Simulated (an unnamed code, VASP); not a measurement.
## Cross-check of Cr2FeS4 (Daubreelite) between VASP and the unnamed code

Wanted: the spread between two codes on one cell, functional and k mesh.

Program: the unnamed code. Level of theory: plane waves, with VASP 6.6.1 beside it; single point at PBE, DFT+U. Results are calculated unless marked as measured.

In doubt: warnings of the run leave room for a lower electronic state, so energies may not be the lowest and differences between runs may mislead.

## (1) Set-up

The structure is cubic, space group Fd-3m (No. 227). Conventional cell: a = 9.976 Å, b = 9.976 Å, c = 9.976 Å, α = 90.00°, β = 90.00°, γ = 90.00°. Nearest to Cr lie 6 S at 2.40 Å. Nearest to Fe lie 4 S at 2.32 Å. Nearest to S lie 1 Fe at 2.32 Å and 3 Cr at 2.40 Å. Farther neighbours and most contacts between anions are not listed.

## (2) VASP: single point, PBE, DFT+U

With cell and atoms fixed, the geometry can't cause a difference; cores, projectors, grids and the points listed under the comparison can.

Lines of VASP's logs that name or quote its potential files are left out.

Input file INCAR:

```
SYSTEM = Cr2FeS4
PREC = Normal
ENCUT = 350
EDIFF = 1E-06
NELM = 150
ISMEAR = -1
SIGMA = 0.05
LREAL = .FALSE.
ALGO = Normal
GGA = PE
NBANDS = 78
ISPIN = 2
MAGMOM = 3 3 3 -3 -4 -4 0 0 0 0 0 0 0 0
LDAU = .TRUE.
LDAUTYPE = 2
LDAUL = 2 2 -1
LDAUU = 3.5 4.5 0
LDAUJ = 0 0 0
LDAUPRINT = 1
LASPH = .TRUE.
LMAXMIX = 4
LORBIT = 11
LWAVE = .FALSE.
LCHARG = .FALSE.
KPAR = 4
AMIX = 0.2
BMIX = 1E-04
AMIX_MAG = 0.8
BMIX_MAG = 1E-04
```

Input file POSCAR:

```
Cr2FeS4
1.0
    0.0000000000      4.9881500000      4.9881500000
    4.9881500000      0.0000000000      4.9881500000
    4.9881500000      4.9881500000      0.0000000000
Cr Fe S
4 2 8
Direct
    0.1250000000      0.1250000000      0.1250000000
    0.6250000000      0.1250000000      0.1250000000
    0.1250000000      0.1250000000      0.6250000000
    0.1250000000      0.6250000000      0.1250000000
    0.7500000000      0.7500000000      0.7500000000
    0.5000000000      0.5000000000      0.5000000000
    0.8845400000      0.8845400000      0.8845400000
    0.9036200000      0.3654600000      0.3654600000
    0.8845400000      0.8845400000      0.3463800000
    0.3654600000      0.9036200000      0.3654600000
    0.3463800000      0.8845400000      0.8845400000
    0.3654600000      0.3654600000      0.3654600000
    0.8845400000      0.3463800000      0.8845400000
    0.3654600000      0.3654600000      0.9036200000
```

Input file KPOINTS:

```
Automatic mesh
0
Gamma
4 4 4
0 0 0
```

PAW data sets: Cr_pv, Fe and S (PBE family, release 64).

The run is started by

```console
mpirun -np 4 vasp_std
```

Numbers of over 12 decimals in the logs are rounded to 6 here.

What it wrote:

```text
[banner, memory and clock lines left out]
running    4 mpi-ranks, on    1 nodes
 distrk:  each k-point on    1 cores,    4 groups
 distr:  one band on    1 cores,    1 groups

 POSCAR found type information on POSCAR CrFeS
 POSCAR found :  3 types and      14 ions
 LDA part: xc-table for (Slater+PW92), standard interpolation
 POSCAR, INCAR and KPOINTS ok, starting setup
 FFT: planning ... GRIDC
 FFT: planning ... GRID_SOFT
 FFT: planning ... GRID
 WAVECAR not read
 entering main loop
       N       E                     dE             d eps       ncg     rms          rms(c)
DAV:   1     0.104757539435E+04    0.10476E+04   -0.43587E+04  4656   0.109E+03
DAV:   2     0.477061039360E+02   -0.99987E+03   -0.94542E+03  4202   0.349E+02
DAV:   3    -0.821227269770E+02   -0.12983E+03   -0.12389E+03  5248   0.130E+02
DAV:   4    -0.892566956685E+02   -0.71340E+01   -0.70767E+01  5114   0.335E+01
DAV:   5    -0.895515056956E+02   -0.29481E+00   -0.29454E+00  5762   0.683E+00    0.358E+01
DAV:   6    -0.803866757618E+02    0.91648E+01   -0.43658E+01  5604   0.569E+01    0.292E+01
DAV:   7    -0.815686314908E+02   -0.11820E+01   -0.10733E+01  5622   0.225E+01    0.208E+01
DAV:   8    -0.817584868944E+02   -0.18986E+00   -0.22336E+00  5758   0.139E+01    0.173E+01
DAV:   9    -0.818909974713E+02   -0.13251E+00   -0.80004E-01  5718   0.102E+01    0.961E+00
DAV:  10    -0.820714577300E+02   -0.18046E+00   -0.46100E-01  5716   0.452E+00    0.260E+00
DAV:  11    -0.821146015525E+02   -0.43144E-01   -0.10099E-01  4882   0.212E+00    0.127E+00
DAV:  12    -0.821386959859E+02   -0.24094E-01   -0.16776E-02  5992   0.844E-01    0.826E-01
DAV:  13    -0.821547312134E+02   -0.16035E-01   -0.90219E-03  5770   0.613E-01    0.619E-01
DAV:  14    -0.821714703395E+02   -0.16739E-01   -0.89946E-03  6008   0.753E-01    0.454E-01
[...]
DAV:  20    -0.821889581680E+02   -0.29178E-03   -0.37925E-04  5728   0.125E-01    0.459E-02
DAV:  21    -0.821891514570E+02   -0.19329E-03   -0.49273E-04  5832   0.152E-01    0.300E-02
DAV:  22    -0.821892364333E+02   -0.84976E-04   -0.29447E-04  5760   0.978E-02    0.198E-02
DAV:  23    -0.821892661434E+02   -0.29710E-04   -0.41113E-05  5482   0.319E-02    0.153E-02
DAV:  24    -0.821892726005E+02   -0.64570E-05   -0.19512E-05  5344   0.317E-02    0.107E-02
DAV:  25    -0.821892758939E+02   -0.32935E-05   -0.11175E-05  4968   0.189E-02    0.434E-03
DAV:  26    -0.821892771963E+02   -0.13024E-05   -0.15129E-06  3400   0.666E-03    0.260E-03
DAV:  27    -0.821892774276E+02   -0.23128E-06   -0.23065E-07  2496   0.358E-03
   1 F= -.82189277E+02 E0= -.82152969E+02  d E =-.726163E-01  mag=    -1.9998
```

Parts of OUTCAR (step 2):

```text
ion  position               nearest neighbor table
   1  0.125  0.125  0.125-   8 2.40   9 2.40  10 2.40  11 2.40  13 2.40  14 2.40
   2  0.625  0.125  0.125-   7 2.40  12 2.40  10 2.40   9 2.40  13 2.40  14 2.40
   3  0.125  0.125  0.625-   7 2.40  12 2.40  10 2.40  11 2.40   8 2.40  13 2.40
   4  0.125  0.625  0.125-   7 2.40  12 2.40   9 2.40  11 2.40   8 2.40  14 2.40
   5  0.750  0.750  0.750-   9 2.32  11 2.32  13 2.32   7 2.32
   6  0.500  0.500  0.500-   8 2.32  10 2.32  14 2.32  12 2.32
   7  0.885  0.885  0.885-   5 2.32   3 2.40   4 2.40   2 2.40
   8  0.904  0.365  0.365-   6 2.32   1 2.40   4 2.40   3 2.40
   9  0.885  0.885  0.346-   5 2.32   1 2.40   4 2.40   2 2.40
  10  0.365  0.904  0.365-   6 2.32   1 2.40   3 2.40   2 2.40
  11  0.346  0.885  0.885-   5 2.32   1 2.40   4 2.40   3 2.40
  12  0.365  0.365  0.365-   6 2.32   3 2.40   4 2.40   2 2.40
  13  0.885  0.346  0.885-   5 2.32   1 2.40   3 2.40   2 2.40
  14  0.365  0.365  0.904-   6 2.32   1 2.40   4 2.40   2 2.40

  LATTYP: Found a face centered cubic cell.
 ALAT       =     9.9763000000

 Subroutine GETGRP returns: Found 48 space group operations
 (whereof 24 operations were pure point group operations)

The static configuration has the point symmetry T_d .
 The point group associated with its full space group is O_h .

 Found     13 irreducible k-points:

   k-points           NKPTS =     13   k-points in BZ     NKDIM =     13   number of bands    NBANDS=     78

   dimension x,y,z NGX =    32 NGY =   32 NGZ =   32
   dimension x,y,z NGXF=    64 NGYF=   64 NGZF=   64

   ENCUT  =  350.0 eV  25.72 Ry    5.07 a.u.  10.76 10.76 10.76*2*pi/ulx,y,z

   NELECT =     112.0000    total number of electrons

 k-points in reciprocal lattice and weights: Automatic mesh
   0.00000000  0.00000000  0.00000000       0.016
   0.25000000  0.00000000  0.00000000       0.094
   0.00000000  0.25000000  0.00000000       0.031
   0.50000000  0.00000000  0.00000000       0.047
   0.00000000  0.50000000  0.00000000       0.016
   0.25000000  0.25000000  0.00000000       0.094
   0.50000000  0.25000000  0.00000000       0.094
   0.00000000  0.50000000  0.25000000       0.094
   0.25000000  0.00000000  0.50000000       0.188
  -0.25000000  0.25000000  0.00000000       0.094
   0.25000000  0.00000000 -0.25000000       0.094
   0.50000000  0.50000000  0.00000000       0.047
  -0.25000000  0.50000000  0.25000000       0.094

atom =   1  type =  1  l = 2

 onsite density matrix

spin component  1

  0.9096 -0.0012 -0.0086 -0.0014 -0.0022
 -0.0012  0.9096  0.0023 -0.0014 -0.0085
 -0.0086  0.0023  0.4039  0.0009 -0.0074
 -0.0014 -0.0014  0.0009  0.9088  0.0016
 -0.0022 -0.0085 -0.0074  0.0016  0.3954

spin component  2

  0.0349  0.0003 -0.0017  0.0007 -0.0002
  0.0003  0.0349  0.0007  0.0007 -0.0015
 -0.0017  0.0007  0.2126  0.0001  0.0040
  0.0007  0.0007  0.0001  0.0309  0.0001
 -0.0002 -0.0015  0.0040  0.0001  0.2172

 occupancies and eigenvectors

  o =  0.0306  v =  0.0000  0.0000  0.0000  0.0000  0.0000  0.1590  0.1590  0.0011 -0.9744  0.0020      0.0000  0.0000  0.0000  0.0000  0.0000  0.0000  0.0000  0.0000  0.0000  0.0000
  o =  0.0346  v =  0.0000  0.0000  0.0000  0.0000  0.0000  0.7071 -0.7071  0.0096 -0.0000 -0.0056      0.0000  0.0000  0.0000  0.0000  0.0000  0.0000  0.0000  0.0000  0.0000  0.0000
  o =  0.0354  v =  0.0000  0.0000  0.0000  0.0000  0.0000 -0.6890 -0.6890 -0.0036 -0.2248 -0.0062      0.0000  0.0000  0.0000  0.0000  0.0000  0.0000  0.0000  0.0000  0.0000  0.0000
  o =  0.2103  v =  0.0000  0.0000  0.0000  0.0000  0.0000  0.0079 -0.0079 -0.8660  0.0000  0.5000      0.0000  0.0000  0.0000  0.0000  0.0000  0.0000  0.0000  0.0000  0.0000  0.0000
  o =  0.2195  v =  0.0000  0.0000  0.0000  0.0000  0.0000 -0.0053 -0.0053  0.5000  0.0006  0.8660      0.0000  0.0000  0.0000  0.0000  0.0000  0.0000  0.0000  0.0000  0.0000  0.0000
  o =  0.3910  v =  0.0120  0.0120  0.4999 -0.0035  0.8659  0.0000  0.0000  0.0000  0.0000  0.0000      0.0000  0.0000  0.0000  0.0000  0.0000  0.0000  0.0000  0.0000  0.0000  0.0000
  o =  0.4080  v = -0.0125  0.0125 -0.8659 -0.0000  0.4999  0.0000  0.0000  0.0000  0.0000  0.0000      0.0000  0.0000  0.0000  0.0000  0.0000  0.0000  0.0000  0.0000  0.0000  0.0000
  o =  0.9067  v = -0.5206 -0.5206  0.0050 -0.6766  0.0087  0.0000  0.0000  0.0000  0.0000  0.0000      0.0000  0.0000  0.0000  0.0000  0.0000  0.0000  0.0000  0.0000  0.0000  0.0000
  o =  0.9106  v = -0.4783 -0.4783  0.0070  0.7364  0.0122  0.0000  0.0000  0.0000  0.0000  0.0000      0.0000  0.0000  0.0000  0.0000  0.0000  0.0000  0.0000  0.0000  0.0000  0.0000
  o =  0.9110  v = -0.7070  0.7070  0.0153  0.0000 -0.0089  0.0000  0.0000  0.0000  0.0000  0.0000      0.0000  0.0000  0.0000  0.0000  0.0000  0.0000  0.0000  0.0000  0.0000  0.0000

atom =   2  type =  1  l = 2

 onsite density matrix

spin component  1

  0.9088  0.0014  0.0019 -0.0014  0.0000
  0.0014  0.9096  0.0062  0.0012 -0.0063
  0.0019  0.0062  0.3911 -0.0062  0.0000
[...]
o =  0.9680  v =  0.0000  0.0000  0.0000  0.0000  0.0000  0.4534  0.3584 -0.0467  0.8118 -0.0696      0.0000  0.0000  0.0000  0.0000  0.0000  0.0000  0.0000  0.0000  0.0000  0.0000

 average (electrostatic) potential at core
       1 -71.0564       2 -71.0565       3 -71.0565       4 -71.1388       5 -44.5227
       6 -44.5227       7 -85.7188       8 -85.7188       9 -85.7188      10 -85.7112
      11 -85.7188      12 -85.7188      13 -85.7112      14 -85.7188

 E-fermi :   5.5504

 spin component 1
 k-point     1 :       0.0000    0.0000    0.0000
  band No.  band energies     occupation
    ...
     51       4.5478      1.00000
     52       4.5673      1.00000
     53       4.5675      1.00000
     54       5.2337      0.99823
     55       5.2350      0.99818
     56       5.5753      0.37827
     57       5.5767      0.37155
     58       6.7753      0.00000
     59       7.0063      0.00000
     60       7.0071      0.00000
    ...

 k-point     2 :       0.2500    0.0000    0.0000
  band No.  band energies     occupation
    ...
     52       4.3704      1.00000
     53       4.3998      1.00000
     54       5.4263      0.92290
     55       5.5286      0.60749
     56       5.5463      0.52081
     57       5.6005      0.26868
     58       6.8993      0.00000
     59       7.0730      0.00000
     60       7.0841      0.00000
     61       7.3889      0.00000
    ...

 k-point     3 :       0.0000    0.2500    0.0000
  band No.  band energies     occupation
    ...
     51       4.0530      1.00000
     52       4.3389      1.00000
     53       4.3393      1.00000
     54       5.4319      0.91452
     55       5.4332      0.91260
     56       5.5758      0.37570
     57       5.5771      0.36994
     58       6.9410      0.00000
     59       7.1993      0.00000
     60       7.2000      0.00000
    ...

 k-point     4 :       0.5000    0.0000    0.0000
  band No.  band energies     occupation
    ...
     51       3.9547      1.00000
     52       4.1680      1.00000
     53       4.1853      1.00000
     54       5.3869      0.96340
     55       5.4999      0.73308
     56       5.8570      0.00217
     57       5.8813      0.00133
     58       7.0363      0.00000
     59       7.0364      0.00000
     60       7.0545      0.00000
    ...

 k-point     5 :       0.0000    0.5000    0.0000
  band No.  band energies     occupation
    ...
     51       3.9248      1.00000
     52       4.1109      1.00000
     53       4.1112      1.00000
     54       5.3850      0.96476
     55       5.3862      0.96393
     56       5.8436      0.00283
     57       5.8447      0.00277
     58       7.1931      0.00000
     59       7.1938      0.00000
     60       7.1969      0.00000
    ...

 k-point     6 :       0.2500    0.2500    0.0000
  band No.  band energies     occupation
    ...
     51       3.8386      1.00000
     52       4.4773      1.00000
     53       4.5503      1.00000
     54       5.3735      0.97179
     55       5.4108      0.94232
     56       5.5903      0.31056
     57       5.5980      0.27885
     58       6.6971      0.00000
     59       6.7302      0.00000
     60       7.1052      0.00000
    ...

  Total        8.1869524      8.1869524      8.1869524      0.2829156      0.2829156     -0.2829156
  in kB       52.8426195     52.8426195     52.8426195      1.8260768      1.8260768     -1.8260768
  external PRESSURE =      52.8426195 kB  Pullay stress =       0.0000000 kB

  energy-cutoff  :      350.00
  volume of cell :      248.23
      direct lattice vectors                 reciprocal lattice vectors
     0.000000000  4.988150000  4.988150000    -0.100237563  0.100237563  0.100237563
     4.988150000  0.000000000  4.988150000     0.100237563 -0.100237563  0.100237563
     4.988150000  4.988150000  0.000000000     0.100237563  0.100237563 -0.100237563

 POSITION                                       TOTAL-FORCE (eV/Angst)
 -----------------------------------------------------------------------------------
      1.24704      1.24704      1.24704         0.000000      0.000000      0.000000
      1.24704      3.74111      3.74111         0.000000      0.000000      0.000000
      3.74111      3.74111      1.24704         0.000000      0.000000      0.000000
      3.74111      1.24704      3.74111         0.000000      0.000000      0.000000
      7.48222      7.48222      7.48222         0.011078     -0.011078      0.011078
      4.98815      4.98815      4.98815        -0.011078      0.011078     -0.011078
      8.82444      8.82444      8.82444        -0.177658     -0.251161     -0.177658
      3.64594      6.33036      6.33036         0.177658     -0.177658     -0.251161
      6.14001      6.14001      8.82444         0.251161      0.177658     -0.177658
      6.33036      3.64594      6.33036        -0.111214      0.111214     -0.111214
      8.82444      6.14001      6.14001        -0.177658      0.177658      0.251161
      3.64594      3.64594      3.64594         0.177658      0.251161      0.177658
      6.14001      8.82444      6.14001         0.111214     -0.111214      0.111214
      6.33036      6.33036      3.64594        -0.251161     -0.177658      0.177658
 -----------------------------------------------------------------------------------
    total drift:                                0.000000      0.000000      0.000000

  FREE ENERGIE OF THE ION-ELECTRON SYSTEM (eV)
  ---------------------------------------------------
  free  energy   TOTEN  =       -82.1892774276 eV

  energy  without entropy=      -82.1166611334  energy(sigma->0) =      -82.15296928

 total charge
# of ion       s       p       d       tot
------------------------------------------
    1        0.290   6.290   4.032  10.611
    2        0.290   6.290   4.032  10.611
    3        0.290   6.290   4.032  10.611
    4        0.290   6.292   4.021  10.604
    5        0.378   0.415   6.072   6.865
    6        0.378   0.415   6.072   6.865
    7        1.324   2.460   0.000   3.783
    8        1.324   2.460   0.000   3.783
    9        1.324   2.460   0.000   3.783
   10        1.323   2.459   0.000   3.783
   11        1.324   2.460   0.000   3.783
   12        1.324   2.460   0.000   3.783
   13        1.323   2.459   0.000   3.783
   14        1.324   2.460   0.000   3.783
--------------------------------------------------
tot         12.503  45.667  28.260  86.431

 magnetization (x)
# of ion       s       p       d       tot
------------------------------------------
    1        0.031   0.027   2.989   3.047
    2        0.031   0.027   2.989   3.047
    3        0.031   0.027   2.989   3.047
    4       -0.021  -0.035  -3.003  -3.059
    5       -0.026  -0.048  -3.521  -3.595
    6       -0.026  -0.048  -3.521  -3.595
    7       -0.006  -0.068   0.000  -0.074
    8       -0.006  -0.068   0.000  -0.074
    9       -0.006  -0.068   0.000  -0.074
   10       -0.011  -0.127   0.000  -0.138
   11       -0.006  -0.068   0.000  -0.074
   12       -0.006  -0.068   0.000  -0.074
   13       -0.011  -0.127   0.000  -0.138
   14       -0.006  -0.068   0.000  -0.074
--------------------------------------------------
tot         -0.040  -0.713  -1.078  -1.831

[... 6 further parts left out ...]
```

The k-mesh is coarse for a metal.

The run ends at a pressure of 5.28 GPa, with forces up to 0.36 eV/Å.

(Part 1 of 2 ends here.)

[Lines on the potential files, build, host, timing and source positions are cut from VASP's logs without a mark.]

[Logs are printed without paths, hosts, clocks, repeated set-up lines and the standing remarks that a program may print on its own settings, such as how far it seeks lower states.]

[Hosts, paths, dates, database ids (printed as entryN), source tags and the programs' standing remarks are cut or masked in the printed files.]
